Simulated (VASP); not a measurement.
LiIn, 4 atoms in the cell. It takes space group Fd-3m (No. 227, cubic). Conventional cell: a = 6.786 Å, b = 6.786 Å, c = 6.786 Å, α = 90.00°, β = 90.00°, γ = 90.00°. Around Li (site symmetry -43m) lie 4 Li at 2.94 Å and 4 In at 2.94 Å. Around In (site symmetry -43m) lie 4 Li at 2.94 Å and 4 In at 2.94 Å. 

| Item | Value |
| --- | --- |
| Program | VASP 6.6.1 |
| Task | single point |
| Functional | PBE |
| Potentials or basis | VASP PAW PBE potentials, release 64 (Li_sv, In_d) |
| Cutoff | 520 eV |
| k mesh | 3 × 3 × 3 |
| Occupations | fermi-dirac, width 0.05 eV |
| Spin | no spin polarisation |
| Dipole correction | no |
| Further INCAR settings | ALGO = Normal; EDIFF = 1e-06; NBANDS = 24 |

Potentials or basis: VASP PAW PBE potentials, release 64 (Li_sv, In_d).

Run with:

```bash
$ cat potpaw_PBE.64/Li_sv/POTCAR potpaw_PBE.64/In_d/POTCAR > POTCAR
$ mpirun -np 1 vasp_std > vasp.out
```

Hardware: 1 thread of Intel(R) Xeon(R) Platinum 8259CL CPU @ 2.50GHz (Skylake/Cascade Lake), on a shared host.

Question: Estimate the wall time of this run.

Answer: Wall time 14 s on 1 thread of Intel(R) Xeon(R) Platinum 8259CL CPU @ 2.50GHz (Skylake/Cascade Lake) (shared host), peak memory 0.19 GiB. Counts: scf iterations 13, k points 4.
